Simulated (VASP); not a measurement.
Set up this calculation in VASP 6.6.1, as the native input.

```
Task                   : single point
Functional             : BLYP
Potentials or basis    : VASP PAW PBE potentials, release 64 (Sc_sv, Si)
Cutoff                 : 520 eV
k mesh                 : 5 × 5 × 5
Occupations            : methfessel-paxton, width 0.1 eV
Spin                   : no spin polarisation
Dipole correction      : no
Further INCAR settings : ALGO = Normal; EDIFF = 1e-06; NBANDS = 16
```

The structure of ScSi2 lies in POSCAR:

```
ScSi2
1.0
    3.6600000000      0.0000000000      0.0000000000
   -1.8300000000      3.1696529779      0.0000000000
    0.0000000000      0.0000000000      3.8700000000
Sc Si
1 2
Direct
    0.0004191725     -0.0039638409      0.0001620155
    0.6656323550      0.3362248194      0.4965480620
    0.3324338543      0.6702841020      0.4964465116
```

The input as run:

INCAR

```
SYSTEM = ScSi2
PREC = Accurate ; ENCUT = 520
EDIFF = 1E-6 ; ISMEAR = 1
SIGMA = 0.1 ; LREAL = .FALSE.
LASPH = .TRUE. ; NELM = 100
ALGO = Normal ; ISIF = 2
LWAVE = .FALSE. ; LCHARG = .TRUE.
GGA = B5 ; ALDAX = 1.0
AGGAX = 1.0 ; AGGAC = 1.0
ALDAC = 0.0 ; LELF = .TRUE.
LVHAR = .TRUE. ; NBANDS = 16
```

KPOINTS

```
regular mesh
0
G
  5 5 5
  0 0 0
```

Potentials or basis: VASP PAW PBE potentials, release 64 (Sc_sv, Si).

Launch:

```console
$ cat potpaw_PBE.64/Sc_sv/POTCAR potpaw_PBE.64/Si/POTCAR > POTCAR
$ mpirun -np 1 vasp_std > vasp.out
```

It gave:

```json
{"Pressure": "29.7 GPa", "Largest force": "0.188 eV/Å", "Band gap on the k mesh": "none (metal or under the smearing width)"}
```

Caveat: the k mesh is coarse (spacing up to 0.40 Å⁻¹), so the values aren't converged; the pressure on the cell as given is tens of GPa; the PAW data sets were made with another functional, which shifts forces and pressure a little.

Run time: 40 s on 1 thread of AMD EPYC 9R45 96-Core Processor (Zen 5), with other jobs on the host, peak memory 0.16 GiB.
